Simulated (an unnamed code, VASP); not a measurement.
# CaF2 (Fluorite) in two plane-wave programs, part 2 of 3

One calculation is typed for both programs; each brings its own data sets and cutoff. How far apart do they land?

VASP 6.6.1 and the unnamed code.

So far: The starting structure; the unnamed code: zone-centre phonons, PBE.

## (3) VASP: zone-centre phonons, PBE

Level of this step: PBE; plane waves and PAW (Ca_sv, F) (VASP).

The same cell, functional and mesh now go to VASP, with its own data sets and cutoff.

Lines of VASP's logs that name or quote its potential files are left out.

INCAR

```
SYSTEM = CaF2
PREC = Accurate
ENCUT = 520
EDIFF = 1E-08
NELM = 100
ISMEAR = 0
SIGMA = 0.03
LREAL = .FALSE.
ALGO = Normal
GGA = PE
NBANDS = 18
LORBIT = 11
LWAVE = .FALSE.
LCHARG = .FALSE.
KPAR = 4
IBRION = 8
LEPSILON = .TRUE.
ISIF = 2
```

POSCAR

```
CaF2
1.0
    0.0000000000      2.7569226187      2.7569226187
    2.7569226187      0.0000000000      2.7569226187
    2.7569226187      2.7569226187      0.0000000000
Ca F
1 2
Direct
    0.0000000000      0.0000000000      0.0000000000
    0.7500000000      0.7500000000      0.7500000000
    0.2500000000      0.2500000000      0.2500000000
```

KPOINTS

```
Automatic mesh
0
Gamma
10 10 10
0 0 0
```

PAW data sets: Ca_sv and F (PBE family, release 64).

The run is started by

```console
> mpirun -np 4 vasp_std
```

Output:

```text
[banner, memory and clock lines left out]
running    4 mpi-ranks, on    1 nodes
 distrk:  each k-point on    1 cores,    4 groups
 distr:  one band on    1 cores,    1 groups

 POSCAR found type information on POSCAR CaF
 POSCAR found :  2 types and       3 ions
 LDA part: xc-table for (Slater+PW92), standard interpolation
 POSCAR, INCAR and KPOINTS ok, starting setup
 FFT: planning ... GRIDC
 FFT: planning ... GRID_SOFT
 FFT: planning ... GRID
 WAVECAR not read
 entering main loop
       N       E                     dE             d eps       ncg     rms          rms(c)
DAV:   1     0.216029850450E+03    0.21603E+03   -0.13668E+04  1692   0.135E+03
DAV:   2    -0.798840230090E+01   -0.22402E+03   -0.21884E+03  2114   0.359E+02
DAV:   3    -0.182601431192E+02   -0.10272E+02   -0.10247E+02  1850   0.833E+01
DAV:   4    -0.186483676932E+02   -0.38822E+00   -0.38790E+00  2806   0.122E+01
DAV:   5    -0.186511966467E+02   -0.28290E-02   -0.28288E-02  1874   0.119E+00    0.803E+00
DAV:   6    -0.173144970333E+02    0.13367E+01   -0.61751E+00  1768   0.169E+01    0.309E+00
DAV:   7    -0.173168047774E+02   -0.23077E-02   -0.15136E-01  2022   0.359E+00    0.171E+00
DAV:   8    -0.173361387879E+02   -0.19334E-01   -0.39594E-02  2008   0.217E+00    0.183E-01
DAV:   9    -0.173397735704E+02   -0.36348E-02   -0.79147E-03  2184   0.630E-01    0.139E-01
DAV:  10    -0.173405376750E+02   -0.76410E-03   -0.14898E-03  1812   0.314E-01    0.159E-02
DAV:  11    -0.173405563923E+02   -0.18717E-04   -0.51395E-05  2234   0.625E-02    0.102E-02
DAV:  12    -0.173405629639E+02   -0.65716E-05   -0.14726E-05  2050   0.354E-02    0.433E-03
DAV:  13    -0.173405628074E+02    0.15646E-06   -0.44547E-06  2184   0.169E-02    0.451E-03
DAV:  14    -0.173405623904E+02    0.41700E-06   -0.18891E-06  1814   0.102E-02    0.476E-04
DAV:  15    -0.173405624021E+02   -0.11670E-07   -0.32768E-08  2098   0.186E-03    0.257E-04
DAV:  16    -0.173405623867E+02    0.15442E-07   -0.24414E-09  1438   0.429E-04    0.335E-05
DAV:  17    -0.173405623877E+02   -0.10086E-08   -0.68890E-10   924   0.192E-04
   1 F= -.17340562E+02 E0= -.17340562E+02  d E =-.259131E-19
 Linear response reoptimize wavefunctions to high precision
DAV:   1    -0.173405623894E+02   -0.17053E-08   -0.24884E-10  1050   0.885E-05
DAV:   2    -0.173405623894E+02    0.11823E-10   -0.12306E-10   906   0.507E-05
 Linear response G [H, r] |phi>, progress :
  Direction:   1
       N       E                     dE             d eps       ncg     rms
RMM:   1    -0.810346669698E+02   -0.81035E+02    0.55176E+02  3095   0.153E+02
RMM:   2    -0.818946755231E+02   -0.86001E+00   -0.11675E+01  2775   0.286E+01
RMM:   3    -0.825352046667E+02   -0.64053E+00   -0.36563E+00  3571   0.834E+00
RMM:   4    -0.826839917285E+02   -0.14879E+00   -0.75348E-01  4041   0.309E+00
RMM:   5    -0.827152146023E+02   -0.31223E-01   -0.13610E-01  3981   0.117E+00
RMM:   6    -0.827198992062E+02   -0.46846E-02   -0.30897E-02  4051   0.528E-01
RMM:   7    -0.827211211917E+02   -0.12220E-02   -0.69964E-03  4074   0.239E-01
RMM:   8    -0.827213619293E+02   -0.24074E-03   -0.11359E-02  4020   0.110E-01
RMM:   9    -0.827214080997E+02   -0.46170E-04   -0.69919E-03  4015   0.521E-02
RMM:  10    -0.827214358725E+02   -0.27773E-04   -0.64599E-04  4053   0.256E-02
RMM:  11    -0.827214355633E+02    0.30922E-06   -0.16189E-03  4054   0.125E-02
RMM:  12    -0.827214397959E+02   -0.42325E-05   -0.98932E-04  3986   0.630E-03
RMM:  13    -0.827214384929E+02    0.13030E-05   -0.11972E-03  3843   0.320E-03
RMM:  14    -0.827214387180E+02   -0.22512E-06   -0.34516E-04  3657   0.172E-03
RMM:  15    -0.827214382531E+02    0.46488E-06   -0.30148E-04  3382   0.973E-04
RMM:  16    -0.827214379222E+02    0.33091E-06    0.41783E-05  3098   0.597E-04
RMM:  17    -0.827214382052E+02   -0.28305E-06   -0.90832E-05  2844   0.405E-04
RMM:  18    -0.827214380776E+02    0.12761E-06    0.30347E-05  2592   0.310E-04
RMM:  19    -0.827214379382E+02    0.13942E-06   -0.11809E-04  2434   0.260E-04
RMM:  20    -0.827214381011E+02   -0.16292E-06    0.33081E-05  2210   0.237E-04
RMM:  21    -0.827214383409E+02   -0.23979E-06   -0.56053E-05  2011   0.226E-04
RMM:  22    -0.827214381697E+02    0.17125E-06    0.96301E-05  1905   0.222E-04
RMM:  23    -0.827214384285E+02   -0.25885E-06   -0.62604E-05  1829   0.220E-04
 Linear response G [H, r] |phi>, progress :
  Direction:   2
       N       E                     dE             d eps       ncg     rms
RMM:   1    -0.808032497071E+02   -0.80803E+02    0.57088E+02  3117   0.152E+02
RMM:   2    -0.810161242419E+02   -0.21287E+00   -0.12405E+01  2785   0.287E+01
RMM:   3    -0.815979848190E+02   -0.58186E+00   -0.35173E+00  3569   0.820E+00
RMM:   4    -0.817489932683E+02   -0.15101E+00   -0.72351E-01  4038   0.309E+00
RMM:   5    -0.817810018594E+02   -0.32009E-01   -0.13913E-01  3960   0.122E+00
RMM:   6    -0.817858710110E+02   -0.48692E-02   -0.31448E-02  4033   0.553E-01
[...]
RMM:  11    -0.158266090351E+00   -0.14714E-04   -0.32637E-06  7622   0.385E-03    0.855E-04
RMM:  12    -0.158273497519E+00   -0.74072E-05   -0.21694E-06  8338   0.205E-03    0.137E-03
RMM:  13    -0.158274758611E+00   -0.12611E-05   -0.10448E-06  8387   0.744E-04    0.145E-03
RMM:  14    -0.158275437479E+00   -0.67887E-06   -0.49428E-07  7526   0.511E-04    0.102E-03
[...]
RMM:   5    -0.157353487188E+00   -0.45765E-02   -0.21699E-03  7659   0.262E-01    0.239E-02
RMM:   6    -0.158068992023E+00   -0.71550E-03   -0.52131E-04  8192   0.101E-01    0.115E-02
RMM:   7    -0.158260189020E+00   -0.19120E-03   -0.96414E-05  8157   0.434E-02    0.387E-03
RMM:   8    -0.158254664540E+00    0.55245E-05   -0.41678E-05  8512   0.200E-02    0.226E-03
RMM:   9    -0.158259359027E+00   -0.46945E-05   -0.15531E-05  8788   0.922E-03    0.263E-03
RMM:  10    -0.158251299327E+00    0.80597E-05   -0.83214E-06  8464   0.499E-03    0.510E-03
RMM:  11    -0.158266115068E+00   -0.14816E-04   -0.39350E-06  7676   0.386E-03    0.837E-04
RMM:  12    -0.158273653849E+00   -0.75388E-05   -0.25411E-06  8354   0.207E-03    0.146E-03
RMM:  13    -0.158274917515E+00   -0.12637E-05   -0.15804E-06  8439   0.754E-04    0.154E-03
RMM:  14    -0.158275501848E+00   -0.58433E-06   -0.75168E-07  7482   0.543E-04    0.106E-03
RMM:  15    -0.158274172902E+00    0.13289E-05   -0.54302E-07  8052   0.359E-04    0.588E-04
RMM:  16    -0.158273092825E+00    0.10801E-05   -0.18439E-07  8132   0.215E-04    0.289E-04
RMM:  17    -0.158272322722E+00    0.77010E-06   -0.88020E-08  7704   0.153E-04    0.680E-05
RMM:  18    -0.158272094423E+00    0.22830E-06   -0.43469E-08  6515   0.771E-05    0.250E-06
 change of polarisation eV/A/(eV/A) component  3 :    -0.001    -0.001     0.290
 dielectric tensor                  component  3 :    -0.004    -0.003     2.254
 Linear response DOF=           2
 Linear response progress:
  Degree of freedom:   1/  2
       N       E                     dE             d eps       ncg     rms          rms(c)
RMM:   1    -0.452773463729E+00   -0.45277E+00    0.12282E-01  4270   0.942E+00
RMM:   2    -0.413515718457E+00    0.39258E-01   -0.46493E-02  5675   0.196E+00    0.209E-01
RMM:   3    -0.414503288622E+00   -0.98757E-03   -0.20019E-02  7445   0.594E-01    0.151E-01
RMM:   4    -0.415291209835E+00   -0.78792E-03   -0.40566E-03  8245   0.257E-01    0.872E-02
RMM:   5    -0.415431915167E+00   -0.14071E-03   -0.44879E-04  7794   0.122E-01    0.228E-02
RMM:   6    -0.415489151100E+00   -0.57236E-04   -0.23881E-04  8410   0.584E-02    0.147E-02
RMM:   7    -0.415501022624E+00   -0.11872E-04   -0.36018E-05  8713   0.251E-02    0.998E-03
RMM:   8    -0.415500061134E+00    0.96149E-06   -0.13541E-05  8370   0.136E-02    0.293E-03
RMM:   9    -0.415496795496E+00    0.32656E-05   -0.63825E-06  8676   0.783E-03    0.567E-04
RMM:  10    -0.415497286436E+00   -0.49094E-06   -0.93423E-06  9045   0.459E-03    0.556E-04
RMM:  11    -0.415497256053E+00    0.30382E-07   -0.79451E-06  8392   0.316E-03    0.383E-04
RMM:  12    -0.415497254611E+00    0.14426E-08   -0.47623E-06  8790   0.220E-03    0.641E-05
RMM:  13    -0.415497444498E+00   -0.18989E-06   -0.33592E-06  9210   0.156E-03    0.581E-05
RMM:  14    -0.415497308045E+00    0.13645E-06   -0.20386E-06  8807   0.119E-03    0.110E-04
RMM:  15    -0.415497655174E+00   -0.34713E-06   -0.13328E-06  8262   0.943E-04    0.838E-05
RMM:  16    -0.415497965545E+00   -0.31037E-06   -0.92476E-07  8348   0.749E-04    0.611E-05
RMM:  17    -0.415498120095E+00   -0.15455E-06   -0.57116E-07  8599   0.597E-04    0.561E-05
RMM:  18    -0.415498250301E+00   -0.13021E-06   -0.34708E-07  8342   0.486E-04    0.517E-05
RMM:  19    -0.415498636789E+00   -0.38649E-06   -0.20197E-07  7255   0.434E-04    0.159E-05
RMM:  20    -0.415498712596E+00   -0.75806E-07   -0.51683E-08  8213   0.336E-04    0.123E-05
RMM:  21    -0.415498692525E+00    0.20071E-07   -0.11264E-08  8203   0.276E-04    0.136E-05
RMM:  22    -0.415498786279E+00   -0.93754E-07    0.28762E-08  7493   0.237E-04    0.671E-06
RMM:  23    -0.415498810511E+00   -0.24232E-07    0.54185E-08  7913   0.194E-04    0.781E-06
RMM:  24    -0.415498806690E+00    0.38214E-08    0.83132E-08  7473   0.163E-04    0.120E-05
 first order change of Fermi-energy   0.22066E-04
 force on displaced ion       1 direction 1 :  -3.946   0.000   0.000
 Born effective charge ion    1 direction 1 :   2.360   0.000   0.000
 Linear response progress:
  Degree of freedom:   2/  2
       N       E                     dE             d eps       ncg     rms          rms(c)
RMM:   1    -0.542785211428E+00   -0.54279E+00    0.56375E-01 11893   0.449E+00
RMM:   2    -0.533043253206E+00    0.97420E-02   -0.16686E-02 10223   0.955E-01    0.884E-02
RMM:   3    -0.534545037720E+00   -0.15018E-02   -0.13942E-03 12378   0.204E-01    0.468E-02
RMM:   4    -0.536481773643E+00   -0.19367E-02   -0.61301E-04 11937   0.135E-01    0.118E-02
RMM:   5    -0.536671302204E+00   -0.18953E-03   -0.20851E-04 14389   0.523E-02    0.444E-03
RMM:   6    -0.536624744273E+00    0.46558E-04   -0.36113E-05 14866   0.213E-02    0.158E-03
RMM:   7    -0.536616381239E+00    0.83630E-05   -0.62371E-06 15047   0.877E-03    0.528E-04
RMM:   8    -0.536610740783E+00    0.56405E-05   -0.13169E-06 15189   0.394E-03    0.986E-05
RMM:   9    -0.536611581807E+00   -0.84102E-06    0.62397E-07 15695   0.174E-03    0.711E-05
RMM:  10    -0.536612292020E+00   -0.71021E-06    0.32091E-08 15753   0.825E-04    0.735E-05
RMM:  11    -0.536612335952E+00   -0.43932E-07   -0.15883E-07 16228   0.398E-04    0.752E-05
RMM:  12    -0.536611654568E+00    0.68138E-06   -0.15737E-07 14216   0.279E-04    0.148E-04
RMM:  13    -0.536611604531E+00    0.50036E-07   -0.24011E-07 15839   0.129E-04    0.158E-04
RMM:  14    -0.536612805257E+00   -0.12007E-05   -0.16552E-07 11682   0.350E-04    0.901E-05
RMM:  15    -0.536612959519E+00   -0.15426E-06    0.48635E-08 13881   0.922E-05    0.972E-05
RMM:  16    -0.536612717738E+00    0.24178E-06    0.26363E-08 12265   0.974E-05    0.351E-05
RMM:  17    -0.536612671425E+00    0.46313E-07    0.25490E-08 13773   0.465E-05    0.175E-05
RMM:  18    -0.536612622780E+00    0.48645E-07   -0.13444E-08 13994   0.246E-05    0.938E-06
RMM:  19    -0.536612587514E+00    0.35266E-07   -0.19240E-08 14954   0.139E-05    0.592E-06
RMM:  20    -0.536612558596E+00    0.28918E-07   -0.18196E-08 14095   0.898E-06    0.406E-06
RMM:  21    -0.536612546431E+00    0.12165E-07   -0.12680E-08 13714   0.685E-06    0.332E-06
RMM:  22    -0.536612557758E+00   -0.11327E-07   -0.74349E-09 12445   0.672E-06    0.101E-06
RMM:  23    -0.536612557681E+00    0.76642E-10   -0.45993E-09 11897   0.516E-06    0.323E-07
 first order change of Fermi-energy   0.54435E-04
 force on displaced ion       2 direction 1 :  -4.286   0.000   0.000
 Born effective charge ion    2 direction 1 :  -1.181   0.000   0.000
 Born effective charges drift removed
 Linear response finished
```

Parts of OUTCAR (step 3):

```text
ion  position               nearest neighbor table
   1  0.000  0.000  0.000-   2 2.39   2 2.39   2 2.39   2 2.39   3 2.39   3 2.39   3 2.39   3 2.39

  LATTYP: Found a face centered cubic cell.
 ALAT       =     5.5138452374

 Subroutine GETGRP returns: Found 48 space group operations
 (whereof 48 operations were pure point group operations)

The static configuration has the point symmetry O_h .

 Found     47 irreducible k-points:

   k-points           NKPTS =     47   k-points in BZ     NKDIM =     47   number of bands    NBANDS=     18

   dimension x,y,z NGX =    30 NGY =   30 NGZ =   30
   dimension x,y,z NGXF=    60 NGYF=   60 NGZF=   60

   ENCUT  =  520.0 eV  38.22 Ry    6.18 a.u.   7.25  7.25  7.25*2*pi/ulx,y,z

   NELECT =      24.0000    total number of electrons

 k-points in reciprocal lattice and weights: Automatic mesh
   0.00000000  0.00000000  0.00000000       0.001
   0.10000000  0.00000000  0.00000000       0.008
   0.20000000  0.00000000  0.00000000       0.008
   0.30000000  0.00000000  0.00000000       0.008
   0.40000000  0.00000000  0.00000000       0.008
   0.50000000  0.00000000  0.00000000       0.004
   0.10000000  0.10000000  0.00000000       0.006
   0.20000000  0.10000000  0.00000000       0.024
   0.30000000  0.10000000  0.00000000       0.024
[...]
-0.30000000  0.40000000  0.20000000       0.024
  -0.30000000  0.50000000  0.20000000       0.012

 average (electrostatic) potential at core
       1 -46.1336       2 -76.9621       3 -76.9621

  Total        0.0224960      0.0224960      0.0224960      0.0000000      0.0000000     -0.0000000
  in kB        0.8600282      0.8600282      0.8600282      0.0000000      0.0000000     -0.0000000
  external PRESSURE =       0.8600282 kB  Pullay stress =       0.0000000 kB

  energy-cutoff  :      520.00
  volume of cell :       41.91
      direct lattice vectors                 reciprocal lattice vectors
     0.000000000  2.756922619  2.756922619    -0.181361637  0.181361637  0.181361637
     2.756922619  0.000000000  2.756922619     0.181361637 -0.181361637  0.181361637
     2.756922619  2.756922619  0.000000000     0.181361637  0.181361637 -0.181361637

 POSITION                                       TOTAL-FORCE (eV/Angst)
 -----------------------------------------------------------------------------------
      0.00000      0.00000      0.00000        -0.000000      0.000000      0.000000
      4.13538      4.13538      4.13538        -0.000000     -0.000000     -0.000000
      1.37846      1.37846      1.37846         0.000000      0.000000      0.000000
 -----------------------------------------------------------------------------------
    total drift:                                0.000000     -0.000000      0.000000

 MACROSCOPIC STATIC DIELECTRIC TENSOR (including local field effects in DFT)
 ------------------------------------------------------
           2.253728    -0.000000    -0.000000
           0.000000     2.253728    -0.000000
           0.000000     0.000000     2.253728
 ------------------------------------------------------

 PIEZOELECTRIC TENSOR (including local field effects)  for field in x, y, z        (C/m^2)
          XX          YY          ZZ          XY          YZ          ZX
  --------------------------------------------------------------------------------
  x     0.00000     0.00000     0.00000     0.00000     0.00000     0.00000
  y     0.00000     0.00000     0.00000     0.00000     0.00000     0.00000
  z     0.00000     0.00000     0.00000     0.00000     0.00000     0.00000

 BORN EFFECTIVE CHARGES (including local field effects) (in |e|, cummulative output)
 ---------------------------------------------------------------------------------
 ion    1
    1     2.36055    -0.00000     0.00000
    2     0.00000     2.36055     0.00000
    3     0.00000     0.00000     2.36055
 ion    2
    1    -1.18027     0.00000     0.00000
    2     0.00000    -1.18027     0.00000
    3     0.00000     0.00000    -1.18027
 ion    3
    1    -1.18027     0.00000     0.00000
    2     0.00000    -1.18027     0.00000
    3     0.00000     0.00000    -1.18027

 Eigenvectors and eigenvalues of the dynamical matrix
 ----------------------------------------------------

   1 f  =    9.217952 THz    57.918101 2PiTHz  307.477786 cm-1    38.122370 meV
             X         Y         Z           dx          dy          dz
      0.000000  0.000000  0.000000     0.000000    0.000000    0.000000
      4.135384  4.135384  4.135384    -0.699312    0.104703    0.000000
      1.378461  1.378461  1.378461     0.699312   -0.104703    0.000000

   2 f  =    9.217952 THz    57.918101 2PiTHz  307.477786 cm-1    38.122370 meV
             X         Y         Z           dx          dy          dz
      0.000000  0.000000  0.000000     0.000000   -0.000000    0.000000
      4.135384  4.135384  4.135384    -0.022391   -0.149547   -0.690749
      1.378461  1.378461  1.378461     0.022391    0.149547    0.690749

   3 f  =    9.217952 THz    57.918101 2PiTHz  307.477786 cm-1    38.122370 meV
             X         Y         Z           dx          dy          dz
      0.000000  0.000000  0.000000     0.000000    0.000000    0.000000
      4.135384  4.135384  4.135384    -0.102281   -0.683135    0.151214
      1.378461  1.378461  1.378461     0.102281    0.683135   -0.151214

   4 f  =    7.026382 THz    44.148061 2PiTHz  234.374882 cm-1    29.058769 meV
             X         Y         Z           dx          dy          dz
      0.000000  0.000000  0.000000    -0.089701   -0.532998    0.441962
      4.135384  4.135384  4.135384     0.065039    0.386457   -0.320451
      1.378461  1.378461  1.378461     0.065039    0.386457   -0.320451

   5 f  =    7.026382 THz    44.148061 2PiTHz  234.374882 cm-1    29.058769 meV
             X         Y         Z           dx          dy          dz
      0.000000  0.000000  0.000000     0.385013   -0.408800   -0.414863
      4.135384  4.135384  4.135384    -0.279159    0.296406    0.300802
      1.378461  1.378461  1.378461    -0.279159    0.296406    0.300802

   6 f  =    7.026382 THz    44.148061 2PiTHz  234.374882 cm-1    29.058769 meV
             X         Y         Z           dx          dy          dz
      0.000000  0.000000  0.000000    -0.575485   -0.190419   -0.346442
      4.135384  4.135384  4.135384     0.417263    0.138066    0.251192
      1.378461  1.378461  1.378461     0.417263    0.138066    0.251192

   7 f/i=    0.005605 THz     0.035219 2PiTHz    0.186971 cm-1     0.023181 meV
             X         Y         Z           dx          dy          dz
      0.000000  0.000000  0.000000     0.169740   -0.600562    0.350784
      4.135384  4.135384  4.135384     0.117052   -0.414145    0.241899
      1.378461  1.378461  1.378461     0.117052   -0.414145    0.241899

   8 f/i=    0.005605 THz     0.035219 2PiTHz    0.186971 cm-1     0.023181 meV
             X         Y         Z           dx          dy          dz
      0.000000  0.000000  0.000000    -0.110900    0.333089    0.623930
      4.135384  4.135384  4.135384    -0.076476    0.229697    0.430259
      1.378461  1.378461  1.378461    -0.076476    0.229697    0.430259

   9 f/i=    0.005605 THz     0.035219 2PiTHz    0.186971 cm-1     0.023181 meV
             X         Y         Z           dx          dy          dz
      0.000000  0.000000  0.000000     0.686604    0.202269    0.014057
      4.135384  4.135384  4.135384     0.473479    0.139484    0.009693
      1.378461  1.378461  1.378461     0.473479    0.139484    0.009693

 MACROSCOPIC STATIC DIELECTRIC TENSOR IONIC CONTRIBUTION
 ------------------------------------------------------
           6.102927     0.000000    -0.000000
           0.000000     6.102927    -0.000000
          -0.000000    -0.000000     6.102927
 ------------------------------------------------------

 ELASTIC MODULI CONTR FROM IONIC RELAXATION (kBar)
 Direction    XX          YY          ZZ          XY          YZ          ZX
 --------------------------------------------------------------------------------
 XX          -0.0000     -0.0000     -0.0000      0.0000      0.0000      0.0000
 YY          -0.0000     -0.0000     -0.0000      0.0000     -0.0000      0.0000
 ZZ          -0.0000     -0.0000     -0.0000      0.0000     -0.0000      0.0000
 XY           0.0000      0.0000      0.0000    -52.4001     -0.0000      0.0000
 YZ           0.0000     -0.0000     -0.0000     -0.0000    -52.4001     -0.0000
 ZX           0.0000      0.0000      0.0000      0.0000     -0.0000    -52.4001
 --------------------------------------------------------------------------------

 PIEZOELECTRIC TENSOR IONIC CONTR  for field in x, y, z        (C/m^2)
          XX          YY          ZZ          XY          YZ          ZX
  --------------------------------------------------------------------------------
  x    -0.00000     0.00000     0.00000    -0.00000     0.00000     0.00000
  y     0.00000     0.00000     0.00000    -0.00000     0.00000    -0.00000
  z    -0.00000    -0.00000    -0.00000     0.00000    -0.00000     0.00000
```

[end of part 2 of 3]

[Lines on the potential files, build, host, timing and source positions are cut from VASP's logs without a mark.]

[Logs are printed without paths, hosts, clocks, repeated set-up lines and the standing remarks that a program may print on its own settings, such as how far it seeks lower states.]

[Hosts, paths, dates, database ids (printed as entryN), source tags and the programs' standing remarks are cut or masked in the printed files.]
